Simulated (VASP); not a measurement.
# ZnAg (Pm-3m) in VASP: single point with r2SCAN

Aim: the single point of ZnAg with r2SCAN.

Program: VASP 6.6.1. These are calculated values, not measurements. Logs are shortened: lines on timing, memory, paths and dates and some standing lists are left out, and cuts for length are marked.

## (1) The cell of the first run

The structure is cubic, space group Pm-3m (No. 221). The conventional cell has a = 3.141 Å, b = 3.141 Å, c = 3.141 Å, α = 90.00°, β = 90.00°, γ = 90.00°. Within 3.6 Å of Zn (site symmetry m-3m) lie 8 Ag at 2.72 Å and 6 Zn at 3.14 Å. Ag (site symmetry m-3m) has 8 Zn at 2.72 Å and 6 Ag at 3.14 Å within 3.6 Å.

## (2) Single point, r2SCAN

File POSCAR:

```
ZnAg
1.0
    3.1413733724      0.0000000000      0.0000000000
    0.0000000000      3.1413733724      0.0000000000
    0.0000000000      0.0000000000      3.1413733724
Zn Ag
1 1
Direct
    0.5000000000      0.5000000000      0.5000000000
    0.0000000000      0.0000000000      0.0000000000
```

File INCAR.step1:

```
PREC = Accurate
ENCUT = 550
ISMEAR = 0
SIGMA = 0.1
LREAL = F
LASPH = T
NELM = 120
NBANDS = 18
GGA = PE
ALGO = Normal
EDIFF = 1E-5
LWAVE = T
LCHARG = F
GGA_COMPAT = F
```

File INCAR.step2:

```
PREC = Accurate
ENCUT = 550
EDIFF = 1E-6
ISMEAR = 0
SIGMA = 0.1
LREAL = F
LASPH = T
NELM = 120
ALGO = Normal
ISIF = 2
LWAVE = F
LCHARG = F
METAGGA = R2SCAN
LMIXTAU = T
NBANDS = 18
ISTART = 1
GGA_COMPAT = F
```

File KPOINTS:

```
regular mesh
0
Gamma
  18 18 18
```

Potentials or basis: VASP PAW PBE potentials, release 64 (Zn, Ag).

Started as:

```
$ cat potpaw_PBE.64/Zn/POTCAR potpaw_PBE.64/Ag/POTCAR > POTCAR
$ cp INCAR.step1 INCAR
$ mpirun -np 1 vasp_std > vasp.out
$ cp INCAR.step2 INCAR
$ mpirun -np 1 vasp_std > vasp.out
```

OUTCAR:

```text
PREC = Accurate
   ENCUT = 550
   EDIFF = 1E-6
   ISMEAR = 0
   LREAL = F
   LASPH = T
   NELM = 120
   ISIF = 2
   METAGGA = R2SCAN
   ISTART = 1

 ion  position               nearest neighbor table
   1  0.500  0.500  0.500-   2 2.72   2 2.72   2 2.72   2 2.72   2 2.72   2 2.72   2 2.72   2 2.72

   2  0.000  0.000  0.000-   1 2.72   1 2.72   1 2.72   1 2.72   1 2.72   1 2.72   1 2.72   1 2.72

  LATTYP: Found a simple cubic cell.
 ALAT       =     3.1413733724

  Lattice vectors:

 A1 = (   3.1413733724,   0.0000000000,   0.0000000000)
 A2 = (   0.0000000000,   3.1413733724,   0.0000000000)
 A3 = (   0.0000000000,   0.0000000000,   3.1413733724)

Analysis of symmetry for initial positions (statically):
=====================================================================
 Subroutine PRICEL returns:
 Original cell was already a primitive cell.

 Routine SETGRP: Setting up the symmetry group for a
 simple cubic supercell.

 Subroutine GETGRP returns: Found 48 space group operations
 (whereof 48 operations were pure point group operations)
 out of a pool of 48 trial point group operations.

The static configuration has the point symmetry O_h .

Analysis of symmetry for dynamics (positions and initial velocities):
=====================================================================
 Subroutine PRICEL returns:
 Original cell was already a primitive cell.

 Routine SETGRP: Setting up the symmetry group for a
 simple cubic supercell.

 Subroutine GETGRP returns: Found 48 space group operations
 (whereof 48 operations were pure point group operations)
 out of a pool of 48 trial point group operations.

The dynamic configuration has the point symmetry O_h .

 Subroutine INISYM returns: Found 48 space group operations
 (whereof 48 operations are pure point group operations),
 and found     1 'primitive' translations

----------------------------------------------------------------------------------------

                                     Primitive cell

  volume of cell :      30.9998

  direct lattice vectors                    reciprocal lattice vectors
     3.141373372  0.000000000  0.000000000     0.318332106  0.000000000  0.000000000
     0.000000000  3.141373372  0.000000000     0.000000000  0.318332106  0.000000000
     0.000000000  0.000000000  3.141373372     0.000000000  0.000000000  0.318332106

  length of vectors
     3.141373372  3.141373372  3.141373372     0.318332106  0.318332106  0.318332106

  position of ions in fractional coordinates (direct lattice)
     0.500000000  0.500000000  0.500000000
     0.000000000  0.000000000  0.000000000

  ion indices of the primitive-cell ions
   primitive index   ion index
                 1           1
                 2           2

----------------------------------------------------------------------------------------

 KPOINTS: regular mesh

Automatic generation of k-mesh.
 Grid dimensions read from file:
 generate k-points for:   18   18   18

 Generating k-lattice:

  Cartesian coordinates                     Fractional coordinates (reciprocal lattice)
     0.017685117  0.000000000  0.000000000     0.055555556  0.000000000  0.000000000
     0.000000000  0.017685117  0.000000000     0.000000000  0.055555556  0.000000000
     0.000000000  0.000000000  0.017685117     0.000000000  0.000000000  0.055555556

  Length of vectors
     0.017685117  0.017685117  0.017685117

  Shift w.r.t. Gamma in fractional coordinates (k-lattice)
     0.000000000  0.000000000  0.000000000

 Subroutine IBZKPT returns following result:
 ===========================================

 Found    220 irreducible k-points:

 Following reciprocal coordinates:
            Coordinates               Weight
  0.000000  0.000000  0.000000      1.000000
  0.055556  0.000000  0.000000      6.000000
  0.111111  0.000000  0.000000      6.000000
  0.166667  0.000000  0.000000      6.000000
  0.222222  0.000000  0.000000      6.000000
  0.277778  0.000000  0.000000      6.000000
[... 16 lines left out ...]
  0.277778  0.111111  0.000000     24.000000
  0.333333  0.111111  0.000000     24.000000
 [... further k-points ...]
   k-points           NKPTS =    220   k-points in BZ     NKDIM =    220   number of bands    NBANDS=     18
   number of dos      NEDOS =    301   number of ions     NIONS =      2
   total plane-waves  NPLWV =  13824
   dimension x,y,z NGX =    24 NGY =   24 NGZ =   24
   dimension x,y,z NGXF=    48 NGYF=   48 NGZF=   48
   ions per type =               1   1
   NGX,Y,Z   is equivalent  to a cutoff of  12.70, 12.70, 12.70 a.u.
   NGXF,Y,Z  is equivalent  to a cutoff of  25.40, 25.40, 25.40 a.u.
 SYSTEM =  unknown system
   PREC   = accura    normal or accurate (medium, high low for compatibility)
   ISTART =      1    job   : 0-new  1-cont  2-samecut
   ICHARG =      0    charge: 1-file 2-atom 10-const
   ISPIN  =      1    spin polarized calculation?
   LNONCOLLINEAR =      F non collinear calculations
   LSORBIT =      F    spin-orbit coupling
   LASPH  =      T    aspherical Exc in radial PAW
   ENCUT  =  550.0 eV  40.42 Ry    6.36 a.u.   6.01  6.01  6.01*2*pi/ulx,y,z
   NELM   =    120;   NELMIN=  2; NELMDL=  0     # of ELM steps
   EDIFF  = 0.1E-05   stopping-criterion for ELM
   LREAL  =      F    real-space projection
   EDIFFG = 0.1E-04   stopping-criterion for IOM
   NSW    =      0    number of steps for IOM
   IBRION =     -1    ionic relax: 0-MD 1-quasi-New 2-CG
   NFREE  =      0    steps in history (QN), initial steepest desc. (CG)
   ISIF   =      2    stress and relaxation
   ISYM   =      2    0-nonsym 1-usesym 2-fastsym
   POTIM  = 0.5000    time-step for ionic-motion
   TEBEG  =    0.0;   TEEND  =   0.0 temperature during run
   PSTRESS=    0.0 pullay stress
   NELECT =      23.0000    total number of electrons
   NUPDOWN=      -1.0000    fix difference up-down
   EMIN   =  10.00;   EMAX   =-10.00  energy-range for DOS
   EFERMI =   0.00;   METHOD = LEGACY
   ISMEAR =     0;   SIGMA  =   0.10  broadening in eV -4-tet -1-fermi 0-gaus
   EFERMI_NEDOS =   21; number of points for ismear=-14 and -15
   IALGO  =     38    algorithm
   IMIX   =      4    mixing-type and parameters
     AMIX     =   0.40;   BMIX     =  1.00
     AMIX_MAG =   1.60;   BMIX_MAG =  1.00
  volume/ion in A,a.u.               =      15.50       104.60
  Fermi-wavevector in a.u.,A,eV,Ry     =   1.482056  2.800679 29.885052  2.196489
  Thomas-Fermi vector in A             =   2.595889
   LORBIT       =      0    0 simple, 1 ext, 2 COOP (PROOUT), +10 PAW based schemes
   METAGGA = R2SCAN    functional components
   LHFCALC =     F    Hartree Fock is set to
   AEXX    =    0.0000 exact exchange contribution
   IVDW    =     0    specifies the selected vdW correction
   LEPSILON=     F    determine dielectric tensor
   LRPA    =     F    only Hartree local field effects (RPA)
 non-spin polarized calculation
 Gauss-broadening in eV      SIGMA  =   0.10
  energy-cutoff  :      550.00
  volume of cell :       31.00
 maximum number of plane-waves:       931
   NGX = 13   NGY = 13   NGZ = 13

 number of electron      23.0000000 magnetization

 Free energy of the ion-electron system (eV)
  ---------------------------------------------------
  ext. energy  EPLUGINS =         0.00000000
  ---------------------------------------------------
  free energy    TOTEN  =       -30.32288612 eV

  energy without entropy =      -30.32114886  energy(sigma->0) =      -30.32201749

 E-fermi :   6.4714     XC(G=0): -13.1614

 val. band max:        6.4679786800   @ k =   0.3333   0.3333   0.0000
 cond. band min:       6.5030873957   @ k =   0.5000   0.5000   0.2222
 fundamental gap:      0.0351087157
 Fermi energy:         6.4714247714

 k-point     1 :       0.0000    0.0000    0.0000
  band No.  band energies     occupation
      1      -3.5051      2.00000
      2      -1.9305      2.00000
      3      -1.9305      2.00000
      4      -1.2866      2.00000
      5      -1.2866      2.00000
      6      -1.2866      2.00000
[... 10 lines left out ...]
     17      17.8372      0.00000
     18      26.6334      0.00000

 k-point     2 :       0.0556    0.0000    0.0000
  band No.  band energies     occupation
      1      -3.4512      2.00000
      2      -1.9201      2.00000
      3      -1.9158      2.00000
      4      -1.2875      2.00000
      5      -1.2875      2.00000
      6      -1.2824      2.00000
[... 10 lines left out ...]
     17      18.3342      0.00000
     18      26.3595      0.00000

 k-point     3 :       0.1111    0.0000    0.0000
  band No.  band energies     occupation
      1      -3.2912      2.00000
      2      -1.8899      2.00000
      3      -1.8730      2.00000
      4      -1.2902      2.00000
      5      -1.2902      2.00000
      6      -1.2704      2.00000
[... 10 lines left out ...]
     17      19.6719      0.00000
     18      25.7215      0.00000

 k-point     4 :       0.1667    0.0000    0.0000
  band No.  band energies     occupation
      1      -3.0300      2.00000
      2      -1.8424      2.00000
      3      -1.8061      2.00000
      4      -1.2939      2.00000
      5      -1.2939      2.00000
      6      -1.2518      2.00000
[... 375 lines left out ...]
      4      -1.3432      2.00000
      5      -1.2840      2.00000
      6      -1.2085      2.00000
[... 10 lines left out ...]
     17      21.5551      0.00000
     18      23.3799      0.00000

 k-point    23 :       0.2778    0.1111    0.0000
  band No.  band energies     occupation
      1      -2.1382      2.00000
      2      -1.6889      2.00000
      3      -1.5763      2.00000
      4      -1.3486      2.00000
      5      -1.2469      2.00000
      6      -1.2004      2.00000
[... 10 lines left out ...]
     17      20.6243      0.00000
     18      23.0237      0.00000

 k-point    24 :       0.3333    0.1111    0.0000
  band No.  band energies     occupation
      1      -1.8332      2.00000
      2      -1.6250      2.00000
      3      -1.4797      2.00000
      4      -1.3491      2.00000
      5      -1.1982      2.00000
      6      -1.0959      2.00000
[... 10 lines left out ...]
     17      20.5383      0.00000
     18      21.7639      0.00000

 [... further k-points ...]

------------------------ aborting loop because EDIFF is reached ----------------------------------------

  FORCE on cell =-STRESS in cart. coord.  units (eV):
  Direction    XX          YY          ZZ          XY          YZ          ZX
  --------------------------------------------------------------------------------------
  -------------------------------------------------------------------------------------
  Total        0.0329496      0.0329496      0.0329496     -0.0000000     -0.0000000      0.0000000
  in kB        1.7029493      1.7029493      1.7029493     -0.0000000     -0.0000000      0.0000000
  external PRESSURE =       1.7029493 kB  Pullay stress =       0.0000000 kB

 VOLUME and BASIS-vectors are now :
 -----------------------------------------------------------------------------
  energy-cutoff  :      550.00
  volume of cell :       31.00
      direct lattice vectors                 reciprocal lattice vectors
     3.141373372  0.000000000  0.000000000     0.318332106  0.000000000  0.000000000
     0.000000000  3.141373372  0.000000000     0.000000000  0.318332106  0.000000000
     0.000000000  0.000000000  3.141373372     0.000000000  0.000000000  0.318332106

 POSITION                                       TOTAL-FORCE (eV/Angst)
 -----------------------------------------------------------------------------------
      1.57069      1.57069      1.57069         0.000000      0.000000      0.000000
      0.00000      0.00000      0.00000         0.000000      0.000000      0.000000
 -----------------------------------------------------------------------------------
    total drift:                                0.000000      0.000000     -0.000000

  FREE ENERGIE OF THE ION-ELECTRON SYSTEM (eV)
  ---------------------------------------------------
  free  energy   TOTEN  =       -30.3228861185 eV

  energy  without entropy=      -30.3211488561  energy(sigma->0) =      -30.32201749
```

Wall time 3 min (1 thread of Intel Xeon (Emerald Rapids), shared host); peak memory 0.26 GiB.

What came out:

| Property | Result |
| --- | --- |
| Free energy | -30.3229 eV |
| Pressure | 0.2 GPa |
| Band gap on the k mesh | zero (an odd number of electrons rules out a gap without spin polarisation) |

Caveat: the PAW data sets were made with another functional, which shifts forces and pressure a little.

The gap in the log of VASP goes by the Fermi energy; the results here count the filled bands.